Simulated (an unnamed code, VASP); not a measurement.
## VSe2: VASP beside the unnamed code

Aim: how closely do two programs agree when they are given the same cell, functional and k mesh? The cell is taken from a series of runs on this material, whose earlier steps may have relaxed, scaled, displaced or heated it; both programs get it as it stands.

Main program and level: unnamed code; plane waves, with VASP 6.6.1 beside it; PBE.

### 1. Set-up

The cell holds 3 atoms: 2 Se and 1 V. Its edges and angles: a = 3.274 Å, b = 3.324 Å, c = 18.200 Å, α = 90.0°, β = 90.0°, γ = 60.5°. Vacuum lies along c.

As a file:

```cif
data_structure
_symmetry_space_group_name_H-M 'P 1'
_symmetry_Int_Tables_number 1
_cell_length_a 3.2737
_cell_length_b 3.3240
_cell_length_c 18.2000
_cell_angle_alpha 90.000
_cell_angle_beta 90.000
_cell_angle_gamma 60.499
_cell_volume 172.37
loop_
_atom_site_label
_atom_site_type_symbol
_atom_site_fract_x
_atom_site_fract_y
_atom_site_fract_z
_atom_site_occupancy
Se1 Se 0.00000 0.00000 0.58780 1
Se2 Se 0.00000 0.00000 0.41220 1
V3 V 0.33333 0.33333 0.49999 1
```

### 2. The unnamed code: single point, PBE

The unnamed code runs on its default PAW (the set named soft_2) files.

With cell and atoms fixed, the geometry can't cause a difference; cores, projectors, grids and the points listed under the comparison can.

input.yaml reads:

```yaml
crystal:
  lattice:
    - [3.2737438552, 0.0, 0.0]
    - [1.6368719276, 2.8930054532, 0.0]
    - [0.0, 0.0, 18.2]
  atoms:
    - { symbol: Se, position: [0.0, 0.0, 0.587795905] }
    - { symbol: Se, position: [0.0, 0.0, 0.412204095] }
    - { symbol: V, position: [0.3333333333, 0.3333333333, 0.4999887947], spin: 2.0 }
magnetization:
  spin_polarized: true
kpoints:
  mp_grid: { grid: [9, 9, 1] }
scf:
  occupations: { method: gaussian, width: 0.02 }
hamiltonian:
  xc: pbe
  pseudopotentials: { kind: paw }
output:
  optics:
    e_range: [0, 20]
    de: 0.05
    sigma: 0.1
    nscf_kmesh: { grid: [16, 16, 1] }
    bands: { spectra_wanted_up_to: 20 }
```

Run with:

```bash
$ dft run input.yaml --threads 4 --pin off --max-ram 8192MiB --backend cpu --events-out ev --progress --plain --runs-dir out
```

Numbers of over 12 decimals in the logs are rounded to 6 here.

What it wrote:

```text
Warning: the atoms were moved onto the symmetric positions of the space group found under crystal.symmetry.tolerance 1.0e-5 (fractional; no operation is sought that the atoms, as they stand in a round, miss by more than twice it, and no atom is moved by as much as it), and the run uses the moved positions. Before a round's move an operation carried an atom to 2.72e-4 Å from where it should land, the largest such dist [...]
Engine: dft, x86_64-unknown-linux-gnu
Pseudopotentials: kind: paw
Pseudopotential: Se, paw, valence charge 16, recommended cutoff 420 eV (normal), Se.paw
Pseudopotential: V, paw, valence charge 13, recommended cutoff 420 eV (normal), V.paw
Functional definition: PBE
  parameter kappa = 0.804
  parameter beta = 0.066725
  exchange = pbe_x(kappa = kappa, mu = beta*pi^2/3)
  correlation = pbe_c(beta = beta)
Crystal: 3 atoms, lattice volume = 172.371 Å³
Basis set: ecut = 420 eV, 3409 PW (Γ)
Bands: 29, of which v1, the nominal top of the filled ones, is band 23 counted from 1 (22 counted from 0)
Symmetry: 4 space group operations
Space group: Amm2 (ITA 38), of the structure as read, at distance tolerance 5.6e-5 Å
Magnetic group: BNS 38.187 (UNI 285), of the structure as read, at distance tolerance 5.6e-5 Å
k-points: 25 of 81 (time reversal used)
Non-local potential: Se, projectors of the file, l = 0: 2, l = 1: 2, l = 2: 3, l = 3: 1
Non-local potential: V, projectors of the file, l = 0: 3, l = 1: 2, l = 2: 3, l = 3: 1
PAW form: soft (Blöchl's): semilocal exchange-correlation on the pseudo side does not see the compensation charge
PAW one-centre angular grid: Se, 590 points (default); XC on 64 Gauss nodes
PAW one-centre angular grid: V, 590 points (default); XC on 64 Gauss nodes
Initial density: superposition of atomic densities (neutral atoms: chi_scale 0, normalization atom)
Starting moments: Σ|m| = 2 μB on 1 of 3 sites
Initial wavefunctions: pseudopotential atomic-orbital guess
Functional: x = pbe(κ = 0.804, μ = 0.219515), c = pbe(β = 0.066725)
SCF iter   1: F=—  HF=-13853.455084 eV  |F-HF|=—  |Δ(HF+E_count)|=         —  Δρ=3.65e-2 (↑3.65e-2 ↓1.83e-2)  dr2=1.72e0  dr2_m=9.84e-1  M=0.778 μB ∫|m|=0.956 μB  β_m=0.30  ethr=3.10e-3  ⟨swp⟩=9.6  Hψ=7207  notcnv=0
Mixer restart at iter 1: flushing history
preconditioner: auto → none  [insulator: Δε(μ)=0.026 eV  Ē_g=8.834 eV  σ=0.020 eV  W_gap=0.60  n_scr=14 (ndim 8)  ℏωp=11.7 eV  f_vac=0.630  D(μ)=1.52/eV (n_scr^D=6)  ε∞_Penn≈2.7]
SCF iter   2: F=—  HF=-13852.418245 eV  |F-HF|=—  |Δ(HF+E_count)|=    1.04e0  Δρ=1.61e-2 (↑1.24e-2 ↓1.61e-2)  dr2=3.11e-1  dr2_m=2.69e-1  M=0.926 μB ∫|m|=1.183 μB  β_m=0.37  ethr=3.10e-3  ⟨swp⟩=2.0  Hψ=2458  notcnv=0  defer=95
SCF iter   3: F=—  HF=-13852.649712 eV  |F-HF|=—  |Δ(HF+E_count)|=   2.31e-1  Δρ=9.92e-3 (↑9.92e-3 ↓6.46e-3)  dr2=1.51e-1  dr2_m=8.82e-2  M=0.958 μB ∫|m|=1.206 μB  β_m=0.38  ethr=6.91e-4  ⟨swp⟩=3.0  Hψ=2172  notcnv=0  defer=95
SCF iter   4: F=—  HF=-13852.612153 eV  |F-HF|=—  |Δ(HF+E_count)|=   3.76e-2  Δρ=5.44e-3 (↑1.94e-3 ↓5.44e-3)  dr2=1.42e-1  dr2_m=9.86e-3  M=1.000 μB ∫|m|=1.279 μB  β_m=0.37  ethr=3.35e-4  ⟨swp⟩=2.7  Hψ=2322  notcnv=0  defer=94
SCF iter   5: F=—  HF=-13852.679293 eV  |F-HF|=—  |Δ(HF+E_count)|=   6.71e-2  Δρ=1.53e-3 (↑6.98e-4 ↓1.53e-3)  dr2=1.12e-2  dr2_m=9.42e-4  M=1.000 μB ∫|m|=1.277 μB  β_m=0.62  ethr=3.15e-4  ⟨swp⟩=2.1  Hψ=1993  notcnv=0  defer=94
SCF iter   6: F=—  HF=-13852.692288 eV  |F-HF|=—  |Δ(HF+E_count)|=   1.30e-2  Δρ=3.05e-4 (↑3.05e-4 ↓2.25e-4)  dr2=5.88e-4  dr2_m=2.65e-5  M=1.000 μB ∫|m|=1.283 μB  β_m=0.64  ethr=2.48e-5  ⟨swp⟩=2.9  Hψ=2388  notcnv=0  defer=94
SCF iter   7: F=—  HF=-13852.692541 eV  |F-HF|=—  |Δ(HF+E_count)|=   2.53e-4  Δρ=1.07e-4 (↑1.07e-4 ↓5.26e-5)  dr2=2.24e-5  dr2_m=8.01e-6  M=1.000 μB ∫|m|=1.285 μB  β_m=0.67  ethr=1.31e-6  ⟨swp⟩=2.3  Hψ=2223  notcnv=0  defer=94
SCF iter   8: F=—  HF=-13852.692551 eV  |F-HF|=—  |Δ(HF+E_count)|=   1.00e-5  Δρ=3.17e-5 (↑3.17e-5 ↓2.73e-5)  dr2=4.09e-7  dr2_m=1.27e-6  M=1.000 μB ∫|m|=1.287 μB  β_m=0.84  ethr=4.97e-8  ⟨swp⟩=2.1  Hψ=2128  notcnv=0  defer=94
SCF iter   9: F=—  HF=-13852.692554 eV  |F-HF|=—  |Δ(HF+E_count)|=         —  Δρ=1.25e-5 (↑1.25e-5 ↓4.20e-6)  dr2=5.67e-7  dr2_m=5.18e-8  M=1.000 μB ∫|m|=1.288 μB  β_m=0.84  ethr=9.09e-10  ⟨swp⟩=3.0  Hψ=2953  notcnv=0  defer=94
SCF iter  10: F=—  HF=-13852.692554 eV  |F-HF|=—  |Δ(HF+E_count)|=  9.79e-10  Δρ=2.42e-6 (↑2.42e-6 ↓8.68e-7)  dr2=2.09e-8  dr2_m=2.62e-9  M=1.000 μB ∫|m|=1.288 μB  β_m=0.81  ethr=9.09e-10  ⟨swp⟩=2.0  Hψ=2457  notcnv=0  defer=94
SCF iter  11: F=—  HF=-13852.692554 eV  |F-HF|=—  |Δ(HF+E_count)|=   3.54e-9  Δρ=1.26e-6 (↑1.26e-6 ↓3.46e-7)  dr2=2.77e-9  dr2_m=9.13e-10  M=1.000 μB ∫|m|=1.288 μB  β_m=0.86  ethr=4.65e-11  ⟨swp⟩=2.0  Hψ=2416  notcnv=0  defer=94
SCF iter  12: F=—  HF=-13852.692554 eV  |F-HF|=—  |Δ(HF+E_count)|=  2.47e-10  Δρ=3.07e-7 (↑3.07e-7 ↓1.02e-7)  dr2=4.15e-10  dr2_m=1.97e-11  M=1.000 μB ∫|m|=1.288 μB  β_m=0.82  ethr=6.16e-12  ⟨swp⟩=2.1  Hψ=1960  notcnv=0  defer=94
SCF iter  13: F=—  HF=-13852.692554 eV  |F-HF|=—  |Δ(HF+E_count)|=  5.09e-11  Δρ=5.24e-8 (↑2.93e-8 ↓5.24e-8)  dr2=4.49e-11  dr2_m=6.15e-13  M=1.000 μB ∫|m|=1.288 μB  β_m=0.69  ethr=1.00e-12  ⟨swp⟩=2.1  Hψ=1950  notcnv=0  defer=94
SCF iter  14: F=—  HF=-13852.692554 eV  |F-HF|=—  |Δ(HF+E_count)|=  1.46e-11  Δρ=2.74e-8 (↑2.74e-8 ↓2.08e-8)  dr2=4.98e-12  dr2_m=6.49e-13  M=1.000 μB ∫|m|=1.288 μB  β_m=0.59  ethr=1.00e-12  ⟨swp⟩=1.4  Hψ=1471  notcnv=0  defer=94
SCF iter  15: F=-13852.692554 eV  HF=-13852.692554 eV  |F-HF|=1.09e-11  |Δ(HF+E_count)|=  7.28e-12  Δρ=9.16e-9 (↑8.68e-9 ↓9.16e-9)  dr2=2.34e-14  dr2_m=1.16e-13  M=1.000 μB ∫|m|=1.288 μB  ethr=1.00e-12  ⟨swp⟩=10.3  Hψ=5410  notcnv=0
SCF 1 converged in 15 iterations: F = -13852.692554 eV  dr2 = 2.34e-14
  greatest PAW one-centre occupation: 1.000 electrons in one spin orbital (limit 2), on the Se atom at site 1 (counted from 0), in its partial waves of l = 2
NSCF: frozen V_eff on 73 k-points
output.optics: what the bands over the 82 summed would add to eps1, eps2 and the energy-loss function is held between a lower and an upper bound (6 Lanczos steps). eps1, eps2 and their loss function (loss_summed_bands) are given on every row as the summed bands alone make them. Along an axis, on a row where the two bounds hold the loss function to about 1 % of the greater of itself and 0.5 % of |1/eps|, its cell (loss_completed) is given, with the completed eps1 and eps2 that it is formed of (a cell that is left empty reads nan in the table and null in the record). The two bounds hold it so along every axis on all 401 rows up to 20.000 eV. [rest of the remark cut]
SCF converged after 15 iterations
Magnetization: 1.0000 μB (23.0000 up, 22.0000 down)
Absolute magnetization: 1.2822 μB (∫|ρ↑−ρ↓|, with the PAW one-centre terms)
Spin contamination: 0.0302 ħ² per cell (⟨S²⟩ above its minimum at these occupations)
Per-site moments (μB) at R_I (Å): [(-0.048834, 1.024008), (-0.048834, 1.024008), (0.902925, 1.024008)]
Free energy (F): -13852.692554 eV
Harris-Foulkes:  -13852.692554 eV  (|F-HF|=1.09e-11)
Internal energy: -13852.692554 eV  (E = F + TS)
E sigma→0 (E₀):  -13852.692554 eV
Fermi energy:    0.115734 eV
--- Per-component energies (eV) ---
  E_band       = -1380.013859
  E_kinetic    = 573.998392
  E_local      = -36658.545613  (includes V_loc(G=0)·N_el)
  E_nonlocal   = -1236.716236
  E_hartree    = 18031.820143
  E_xc         = -339.405570
  E_vxc        = -362.392876  (∫ρ·V_xc dr)
  E_paw        = -4935.458428  (= ΣΔE_a)
  E_vpaw       = 240.003076  (= ΣTr[D̂ρ^β])
  E_aug_tail   = -0.000893  (compensation charges beyond the density's cutoff)
  E_ewald      = 10711.615652
  E_smearing   = -0.000000  (= −TS)
  E_closure    = 0.000000  (closes the sum)
  Σ components = -13852.692554   (vs F -13852.692554, Δ=0.00e0)
--- Band table (eV; the first three rows and the last of 50) ---
  k-point 0 ↑: bands = [... 19 lower, -1.4610, -0.6928, -0.6327, -0.0473, 2.7293, 2.8212, 2.8914, 2.9412, ... 2 higher]
  k-point 1 ↑: bands = [... 19 lower, -1.4534, -0.8251, -0.7032, -0.1142, 2.1693, 2.2456, 2.6753, 2.9985, ... 2 higher]
  k-point 2 ↑: bands = [... 19 lower, -1.2458, -1.1771, -0.9915, -0.3983, 1.4999, 2.0261, 2.0940, 3.1980, ... 2 higher]
  k-point 24 ↓: bands = [... 19 lower, -2.6946, -2.6204, -1.1128, 0.7447, 2.1807, 2.5742, 2.6479, 3.6693, ... 2 higher]
```

It took 72 s on 4 threads of Intel Xeon Platinum 8559C (Emerald Rapids), shared host; peak memory 2.6 GiB.

### 3. VASP: single point, PBE

The same cell, functional, mesh and smearing now go to VASP, with its own data sets.

Lines of VASP's logs that name or quote its potential files are left out.

INCAR reads:

```
SYSTEM = VSe2
  ALGO = Normal
  EDIFF = 1E-6
  ENCUT = 520
  GGA = PE
  ISIF = 2
  ISMEAR = 0
  ISPIN = 2
  LASPH = .TRUE.
  LCHARG = .FALSE.
  LMAXMIX = 4
  LORBIT = 11
  LREAL = .FALSE.
  LWAVE = .FALSE.
  MAGMOM = 0 0 2
  NBANDS = 24
  NELM = 150
  PREC = Accurate
  SIGMA = 0.02
```

POSCAR reads:

```
VSe2
1.0
    3.2737438552      0.0000000000      0.0000000000
    1.6368719276      2.8930054532      0.0000000000
    0.0000000000      0.0000000000     18.2000000000
Se V
2 1
Direct
    0.0000000000      0.0000000000      0.5877959050
    0.0000000000      0.0000000000      0.4122040950
    0.3333333333      0.3333333333      0.4999887947
```

KPOINTS reads:

```
k-points
0
G
  9 9 1
  0 0 0
```

PAW data sets: Se and V_sv (PBE family, release 64).

Run with:

```bash
$ mpirun -np 1 vasp_std > vasp.out
```

What it wrote:

```text
[banner, memory and clock lines left out]
POSCAR found type information on POSCAR SeV
 POSCAR found :  2 types and       3 ions
 LDA part: xc-table for (Slater+PW92), standard interpolation
 POSCAR, INCAR and KPOINTS ok, starting setup
 FFT: planning ... GRIDC
 FFT: planning ... GRID_SOFT
 FFT: planning ... GRID
 WAVECAR not read
 entering main loop
N       E                     dE             d eps       ncg     rms          rms(c)
DAV:   1     0.167860860984E+03    0.16786E+03   -0.12511E+04  2880   0.817E+02
DAV:   2    -0.774850582764E+01   -0.17561E+03   -0.16875E+03  2832   0.217E+02
DAV:   3    -0.202443163954E+02   -0.12496E+02   -0.12341E+02  3112   0.540E+01
DAV:   4    -0.204876561028E+02   -0.24334E+00   -0.24328E+00  2656   0.812E+00
DAV:   5    -0.204913039029E+02   -0.36478E-02   -0.36476E-02  3200   0.100E+00    0.208E+01
DAV:   6    -0.232747828101E+02   -0.27835E+01   -0.59188E+01  2688   0.406E+01    0.251E+01
DAV:   7    -0.198964164913E+02    0.33784E+01   -0.10253E+02  2824   0.541E+01    0.129E+01
DAV:   8    -0.183413089252E+02    0.15551E+01   -0.34803E+00  2592   0.104E+01    0.701E+00
DAV:   9    -0.177505956048E+02    0.59071E+00   -0.10851E+00  2864   0.570E+00    0.257E+00
DAV:  10    -0.177061886532E+02    0.44407E-01   -0.38496E-01  2568   0.310E+00    0.110E+00
DAV:  11    -0.179114768955E+02   -0.20529E+00   -0.10426E-01  2624   0.150E+00    0.549E-01
DAV:  12    -0.179674519771E+02   -0.55975E-01   -0.14770E-02  2864   0.714E-01    0.282E-01
DAV:  13    -0.180289913349E+02   -0.61539E-01   -0.75819E-03  2576   0.276E-01    0.204E-01
DAV:  14    -0.180849526736E+02   -0.55961E-01   -0.99221E-03  2584   0.268E-01    0.130E-01
[...]
DAV:  20    -0.181213553724E+02   -0.14433E-03   -0.69914E-06  2432   0.695E-03    0.259E-03
DAV:  21    -0.181214731284E+02   -0.11776E-03   -0.68015E-06  2352   0.592E-03    0.134E-03
DAV:  22    -0.181215225308E+02   -0.49402E-04   -0.30809E-06  2384   0.396E-03    0.756E-04
DAV:  23    -0.181215346166E+02   -0.12086E-04   -0.30769E-07  2304   0.159E-03    0.473E-04
DAV:  24    -0.181215396962E+02   -0.50796E-05   -0.14995E-07  2160   0.113E-03    0.218E-04
DAV:  25    -0.181215410308E+02   -0.13346E-05   -0.23904E-08  1928   0.448E-04    0.104E-04
DAV:  26    -0.181215424743E+02   -0.14435E-05   -0.18963E-08  1816   0.319E-04    0.721E-05
DAV:  27    -0.181215430322E+02   -0.55786E-06   -0.11406E-08  1840   0.218E-04
   1 F= -.18121543E+02 E0= -.18121543E+02  d E =-.892779E-10  mag=     1.0000
```

(Part 1 of 2 ends here.)

[Lines on the potential files, build, host, timing and source positions are cut from VASP's logs without a mark.]

[Logs are printed without paths, hosts, clocks, repeated set-up lines and the standing remarks that a program may print on its own settings, such as how far it seeks lower states.]

[Hosts, paths, dates, database ids (printed as entryN), source tags and the programs' standing remarks are cut or masked in the printed files.]

[VASP runs that did not converge can be left out without a line of their own.]
